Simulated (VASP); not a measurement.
# Y2C3 (I-43d) in VASP: electric field gradients with PBE

Aim: the electric field gradients of Y2C3 with PBE.

Program: VASP 6.6.1. These are calculated values, not measurements. Logs are shortened: lines on timing, memory, paths and dates and some standing lists are left out, and cuts for length are marked.

### 1 The structure

The structure is cubic, space group I-43d (No. 220). Conventional cell: a = 8.240 Å, b = 8.240 Å, c = 8.240 Å, α = 90.00°, β = 90.00°, γ = 90.00°. Y (site symmetry 3) is surrounded by 9 C at 2.51 to 2.82 Å. C (site symmetry 2) has 1 C at 1.33 Å as nearest neighbours.

The cell comes from a database or a generator and needn't be the stable form of this composition.

### 2 Electric field gradients, PBE

INCAR

```
SYSTEM = Y2C3
  PREC = Accurate
  ENCUT = 520
  EDIFF = 1E-8
  ISMEAR = -1
  SIGMA = 0.05
  LREAL = Auto
  LASPH = .TRUE.
  NELM = 100
  ALGO = Fast
  ISIF = 2
  LWAVE = .FALSE.
  LCHARG = .FALSE.
  GGA = PE
  LEFG = .TRUE.
  NBANDS = 84
```

KPOINTS

```
regular mesh
0
G
  5 5 5
  0 0 0
```

POSCAR

```
Y2C3
1.0
   -4.1199996687      4.1199996687      4.1199996687
    4.1199996687     -4.1199996687      4.1199996687
    4.1199996687      4.1199996687     -4.1199996687
Y C
8 12
Direct
    0.6005051000      0.6005051000      0.6005051000
    0.5000000000      0.0000000000      0.3994949000
    0.0000000000      0.3994949000      0.5000000000
    0.3994949000      0.5000000000      0.0000000000
    0.0000000000      0.8994949000      0.5000000000
    0.8994949000      0.5000000000      0.0000000000
    0.5000000000      0.0000000000      0.8994949000
    0.1005051000      0.1005051000      0.1005051000
    0.7941662500      0.0441662500      0.7500000000
    0.9558337500      0.2058337500      0.7500000000
    0.2500000000      0.5441662500      0.2941662500
    0.2941662500      0.2500000000      0.5441662500
    0.7500000000      0.9558337500      0.2058337500
    0.2058337500      0.7500000000      0.9558337500
    0.7058337500      0.4558337500      0.2500000000
    0.4558337500      0.2500000000      0.7058337500
    0.5441662500      0.2941662500      0.2500000000
    0.2500000000      0.7058337500      0.4558337500
    0.7500000000      0.7941662500      0.0441662500
    0.0441662500      0.7500000000      0.7941662500
```

Potentials or basis: VASP PAW PBE potentials, release 64 (Y_sv, C).

Launch:

```bash
> cat potpaw_PBE.64/Y_sv/POTCAR potpaw_PBE.64/C/POTCAR > POTCAR
> mpirun -np 1 vasp_std > vasp.out
```

OUTCAR:

```text
SYSTEM = Y2C3
   PREC = Accurate
   ENCUT = 520
   EDIFF = 1E-8
   ISMEAR = -1
   LREAL = Auto
   LASPH = .TRUE.
   NELM = 100
   ISIF = 2
   GGA = PE

 ion  position               nearest neighbor table
   1  0.601  0.601  0.601-  11 2.51  12 2.51  17 2.51   9 2.63  19 2.63  20 2.63  16 2.82  15 2.82
                            18 2.82   7 3.39   6 3.39   5 3.39   8 3.57   8 3.57   3 3.76   4 3.76
   2  0.500  0.000  0.399-   9 2.51  16 2.51  18 2.51  13 2.63  17 2.63  14 2.63  12 2.82  10 2.82
                            11 2.82   8 3.39   3 3.39   4 3.39   7 3.57   7 3.57   1 3.76   1 3.76
   3  0.000  0.399  0.500-  15 2.51  18 2.51  20 2.51  10 2.63  12 2.63  13 2.63  17 2.82  11 2.82
                            14 2.82   8 3.39   4 3.39   2 3.39   5 3.57   5 3.57   1 3.76   6 3.76
   4  0.399  0.500  0.000-  15 2.51  16 2.51  19 2.51  14 2.63  10 2.63  11 2.63  12 2.82  17 2.82
                            13 2.82   2 3.39   3 3.39   8 3.39   6 3.57   6 3.57   1 3.76   1 3.76
   5  0.000  0.899  0.500-  10 2.51  12 2.51  13 2.51  15 2.63  18 2.63  20 2.63  19 2.82  16 2.82
                             9 2.82   7 3.39   6 3.39   1 3.39   3 3.57   3 3.57   8 3.76   2 3.76
   6  0.899  0.500  0.000-  10 2.51  11 2.51  14 2.51  15 2.63  16 2.63  19 2.63   9 2.82  18 2.82
                            20 2.82   5 3.39   1 3.39   7 3.39   4 3.57   4 3.57   8 3.76   3 3.76
   7  0.500  0.000  0.899-  13 2.51  14 2.51  17 2.51  16 2.63   9 2.63  18 2.63  19 2.82  15 2.82
                            20 2.82   6 3.39   1 3.39   5 3.39   2 3.57   2 3.57   8 3.76   3 3.76
   8  0.101  0.101  0.101-   9 2.51  19 2.51  20 2.51  17 2.63  11 2.63  12 2.63  13 2.82  10 2.82
                            14 2.82   3 3.39   2 3.39   4 3.39   1 3.57   1 3.57   5 3.76   6 3.76
   9  0.794  0.044  0.750-  10 1.33   8 2.51   2 2.51   1 2.63   7 2.63   6 2.82   5 2.82
  10  0.956  0.206  0.750-   9 1.33   6 2.51   5 2.51   4 2.63   3 2.63   8 2.82   2 2.82
  11  0.250  0.544  0.294-  18 1.33   6 2.51   1 2.51   8 2.63   4 2.63   2 2.82   3 2.82
  12  0.294  0.250  0.544-  16 1.33   5 2.51   1 2.51   8 2.63   3 2.63   4 2.82   2 2.82
  13  0.750  0.956  0.206-  19 1.33   7 2.51   5 2.51   3 2.63   2 2.63   8 2.82   4 2.82
  14  0.206  0.750  0.956-  20 1.33   7 2.51   6 2.51   4 2.63   2 2.63   3 2.82   8 2.82
  15  0.706  0.456  0.250-  17 1.33   4 2.51   3 2.51   6 2.63   5 2.63   7 2.82   1 2.82
  16  0.456  0.250  0.706-  12 1.33   4 2.51   2 2.51   7 2.63   6 2.63   5 2.82   1 2.82
  17  0.544  0.294  0.250-  15 1.33   7 2.51   1 2.51   8 2.63   2 2.63   3 2.82   4 2.82
  18  0.250  0.706  0.456-  11 1.33   3 2.51   2 2.51   7 2.63   5 2.63   6 2.82   1 2.82
  19  0.750  0.794  0.044-  13 1.33   8 2.51   4 2.51   1 2.63   6 2.63   5 2.82   7 2.82
  20  0.044  0.750  0.794-  14 1.33   8 2.51   3 2.51   1 2.63   5 2.63   6 2.82   7 2.82

  LATTYP: Found a body centered cubic cell.
 ALAT       =     8.2399993374

  Lattice vectors:

 A1 = (  -4.1199996687,   4.1199996687,   4.1199996687)
 A2 = (   4.1199996687,  -4.1199996687,   4.1199996687)
 A3 = (   4.1199996687,   4.1199996687,  -4.1199996687)

Analysis of symmetry for initial positions (statically):
=====================================================================
 Subroutine PRICEL returns:
 Original cell was already a primitive cell.

 Routine SETGRP: Setting up the symmetry group for a
 body centered cubic supercell.

 Subroutine GETGRP returns: Found 24 space group operations
 (whereof  3 operations were pure point group operations)
 out of a pool of 48 trial point group operations.

The static configuration has the point symmetry C_3 .
 The point group associated with its full space group is T_d .

Analysis of symmetry for dynamics (positions and initial velocities):
=====================================================================
 Subroutine PRICEL returns:
 Original cell was already a primitive cell.

 Routine SETGRP: Setting up the symmetry group for a
 body centered cubic supercell.

 Subroutine GETGRP returns: Found 24 space group operations
 (whereof  3 operations were pure point group operations)
 out of a pool of 48 trial point group operations.

The dynamic configuration has the point symmetry C_3 .
 The point group associated with its full space group is T_d .

 Subroutine INISYM returns: Found 24 space group operations
 (whereof  3 operations are pure point group operations),
 and found     1 'primitive' translations

----------------------------------------------------------------------------------------

                                     Primitive cell

  volume of cell :     279.7380

  direct lattice vectors                    reciprocal lattice vectors
    -4.119999669  4.119999669  4.119999669     0.000000000  0.121359233  0.121359233
     4.119999669 -4.119999669  4.119999669     0.121359233  0.000000000  0.121359233
     4.119999669  4.119999669 -4.119999669     0.121359233  0.121359233  0.000000000

  length of vectors
     7.136048753  7.136048753  7.136048753     0.171627873  0.171627873  0.171627873

  position of ions in fractional coordinates (direct lattice)
     0.600505100  0.600505100  0.600505100
     0.500000000  0.000000000  0.399494900
     0.000000000  0.399494900  0.500000000
[... 100 lines left out ...]
   NSW    =      0    number of steps for IOM
   IBRION =     -1    ionic relax: 0-MD 1-quasi-New 2-CG
   NFREE  =      0    steps in history (QN), initial steepest desc. (CG)
   ISIF   =      2    stress and relaxation
   ISYM   =      2    0-nonsym 1-usesym 2-fastsym
   POTIM  = 0.5000    time-step for ionic-motion
   TEBEG  =    0.0;   TEEND  =   0.0 temperature during run
   PSTRESS=    0.0 pullay stress
   NELECT =     136.0000    total number of electrons
   NUPDOWN=      -1.0000    fix difference up-down
   EMIN   =  10.00;   EMAX   =-10.00  energy-range for DOS
   EFERMI =   0.00;   METHOD = LEGACY
   ISMEAR =    -1;   SIGMA  =   0.05  broadening in eV -4-tet -1-fermi 0-gaus
   EFERMI_NEDOS =   21; number of points for ismear=-14 and -15
   IALGO  =     68    algorithm
   IMIX   =      4    mixing-type and parameters
     AMIX     =   0.40;   BMIX     =  1.00
     AMIX_MAG =   1.60;   BMIX_MAG =  1.00
  volume/ion in A,a.u.               =      13.99        94.39
  Fermi-wavevector in a.u.,A,eV,Ry     =   1.287273  2.432593 22.545826  1.657071
  Thomas-Fermi vector in A             =   2.419297
   LORBIT       =      0    0 simple, 1 ext, 2 COOP (PROOUT), +10 PAW based schemes
   GGA     = PE    functional components
   LHFCALC =     F    Hartree Fock is set to
   AEXX    =    0.0000 exact exchange contribution
   IVDW    =     0    specifies the selected vdW correction
   LEPSILON=     F    determine dielectric tensor
   LRPA    =     F    only Hartree local field effects (RPA)
 non-spin polarized calculation
 RMM-DIIS sequential band-by-band and
  energy-cutoff  :      520.00
  volume of cell :      279.74
 maximum number of plane-waves:      7635
 NGX is ok and might be reduce to    54
   NGX = 27   NGY = 27   NGZ = 27

 number of electron     135.9999991 magnetization

 Free energy of the ion-electron system (eV)
  ---------------------------------------------------
  ext. energy  EPLUGINS =         0.00000000
  ---------------------------------------------------
  free energy    TOTEN  =      -167.76840720 eV

  energy without entropy =     -167.72507339  energy(sigma->0) =     -167.74674030

 E-fermi :   5.3784     XC(G=0): -11.0954

 val. band max:        5.3721104186   @ k =   0.4000   0.0000   0.0000
 cond. band min:       5.4177839860   @ k =  -0.2000   0.2000   0.2000
 fundamental gap:      0.0456735674
 Fermi energy:         5.3783637531

 k-point     1 :       0.0000    0.0000    0.0000
  band No.  band energies     occupation
      1     -36.8412      2.00000
      2     -36.7708      2.00000
      3     -36.7665      2.00000
      4     -36.7665      2.00000
      5     -36.7665      2.00000
      6     -36.7544      2.00000
[... 819 lines left out ...]
     79       7.9772      0.00000
     80       8.1508      0.00000
 [bands above 80 left out]

------------------------ aborting loop because EDIFF is reached ----------------------------------------

  FORCE on cell =-STRESS in cart. coord.  units (eV):
  Direction    XX          YY          ZZ          XY          YZ          ZX
  --------------------------------------------------------------------------------------
  -------------------------------------------------------------------------------------
  Total        0.9117228      0.9117228      0.9117228      0.0000000     -0.0000000     -0.0000000
  in kB        5.2218197      5.2218197      5.2218197      0.0000000     -0.0000000     -0.0000000
  external PRESSURE =       5.2218197 kB  Pullay stress =       0.0000000 kB

 VOLUME and BASIS-vectors are now :
 -----------------------------------------------------------------------------
  energy-cutoff  :      520.00
  volume of cell :      279.74
      direct lattice vectors                 reciprocal lattice vectors
    -4.119999669  4.119999669  4.119999669     0.000000000  0.121359233  0.121359233
     4.119999669 -4.119999669  4.119999669     0.121359233  0.000000000  0.121359233
     4.119999669  4.119999669 -4.119999669     0.121359233  0.121359233  0.000000000

 POSITION                                       TOTAL-FORCE (eV/Angst)
 -----------------------------------------------------------------------------------
      2.47408      2.47408      2.47408         0.022934      0.022934      0.022934
     -0.41408      3.70592      0.41408        -0.022934     -0.022934      0.022934
      3.70592      0.41408     -0.41408        -0.022934      0.022934     -0.022934
      0.41408     -0.41408      3.70592         0.022934     -0.022934     -0.022934
      5.76592     -1.64592      1.64592        -0.022934      0.022934     -0.022934
     -1.64592      1.64592      5.76592         0.022934     -0.022934     -0.022934
[... 12 lines left out ...]
      0.36393     -0.00000      6.18000        -0.296108     -0.000000      0.000000
      6.18000      0.36393      0.00000        -0.000000     -0.296108      0.000000
 -----------------------------------------------------------------------------------
    total drift:                                0.000000      0.000000      0.000000

  FREE ENERGIE OF THE ION-ELECTRON SYSTEM (eV)
  ---------------------------------------------------
  free  energy   TOTEN  =      -167.7684072040 eV

  energy  without entropy=     -167.7250733907  energy(sigma->0) =     -167.74674030

 Electric field gradients (V/A^2)
---------------------------------------------------------------------
 ion       V_xx      V_yy      V_zz      V_xy      V_xz      V_yz
---------------------------------------------------------------------
   1      -0.000     0.000     0.000   -28.185   -28.185   -28.185
   2      -0.000    -0.000     0.000   -28.184    28.185    28.185
   3      -0.000     0.000    -0.000    28.185   -28.184    28.185
   4       0.000    -0.000    -0.000    28.185    28.185   -28.184
   5      -0.000     0.000    -0.000    28.185   -28.184    28.185
   6       0.000    -0.000    -0.000    28.185    28.185   -28.184
[... 12 lines left out ...]
  19     -46.197    31.570    14.628    -0.000    -0.000    -2.393
  20      14.628   -46.197    31.570    -0.000    -2.393    -0.000
---------------------------------------------------------------------

 Electric field gradients after diagonalization (V/A^2)
 (convention: |V_zz| > |V_xx| > |V_yy|)
----------------------------------------------------------------------
 ion       V_xx      V_yy      V_zz     asymmetry (V_yy - V_xx)/ V_zz
----------------------------------------------------------------------
   1      28.185    28.185   -56.369       0.000
   2      28.185    28.184   -56.370       0.000
   3      28.185    28.184   -56.370       0.000
   4      28.185    28.184   -56.370       0.000
   5      28.185    28.184   -56.370       0.000
   6      28.185    28.184   -56.370       0.000
[... 12 lines left out ...]
  19      31.901    14.296   -46.197       0.381
  20      31.901    14.296   -46.197       0.381
----------------------------------------------------------------------

           NMR quadrupolar parameters

 Cq : quadrupolar parameter    Cq=e*Q*V_zz/h
 eta: asymmetry parameters     (V_yy - V_xx)/ V_zz
 Q  : nuclear electric quadrupole moment in mb (millibarn)
----------------------------------------------------------------------
 ion       Cq(MHz)       eta       Q (mb)
----------------------------------------------------------------------
   1      -0.136       0.000       1.000
   2      -0.136       0.000       1.000
   3      -0.136       0.000       1.000
   4      -0.136       0.000       1.000
   5      -0.136       0.000       1.000
   6      -0.136       0.000       1.000
[... 12 lines left out ...]
  19      -0.112       0.381       1.000
  20      -0.112       0.381       1.000
----------------------------------------------------------------------
```

Wall time 31 min (1 thread of AMD EPYC 7R43 (Zen 3), shared host); peak memory 0.44 GiB.

What came out:

```
Free energy            : -167.7684 eV
Pressure               : 0.5 GPa
Largest force          : 0.296 eV/Å
Band gap on the k mesh : none (metal or under the smearing width)
```

Forces in eV/Å, atoms in the order of the input:
```
Y    0.023  0.023  0.023
Y   -0.023 -0.023  0.023
Y   -0.023  0.023 -0.023
Y    0.023 -0.023 -0.023
Y   -0.023  0.023 -0.023
Y    0.023 -0.023 -0.023
Y   -0.023 -0.023  0.023
Y    0.023  0.023  0.023
C    0.000  0.000 -0.296
C    0.000  0.000  0.296
C   -0.296  0.000  0.000
C    0.000 -0.296  0.000
C    0.296  0.000  0.000
C    0.000  0.296  0.000
C    0.000  0.000  0.296
C    0.000  0.296  0.000
C    0.000  0.000 -0.296
C    0.296  0.000  0.000
C   -0.296  0.000  0.000
C    0.000 -0.296  0.000
```

Electric field gradients, principal values (V/Å²):
```
atom     Vxx     Vyy      Vzz
 1 Y  28.185  28.185  -56.369
 2 Y  28.184  28.185  -56.370
 3 Y  28.184  28.185  -56.370
 4 Y  28.184  28.185  -56.370
 5 Y  28.184  28.185  -56.370
 6 Y  28.184  28.185  -56.370
 7 Y  28.184  28.185  -56.370
 8 Y  28.185  28.185  -56.369
 9 C  14.296  31.901  -46.197
10 C  14.296  31.901  -46.197
11 C  14.296  31.901  -46.197
12 C  14.296  31.901  -46.197
13 C  14.296  31.901  -46.197
14 C  14.296  31.901  -46.197
15 C  14.296  31.901  -46.197
16 C  14.296  31.901  -46.197
17 C  14.296  31.901  -46.197
18 C  14.296  31.901  -46.197
19 C  14.296  31.901  -46.197
20 C  14.296  31.901  -46.197
```
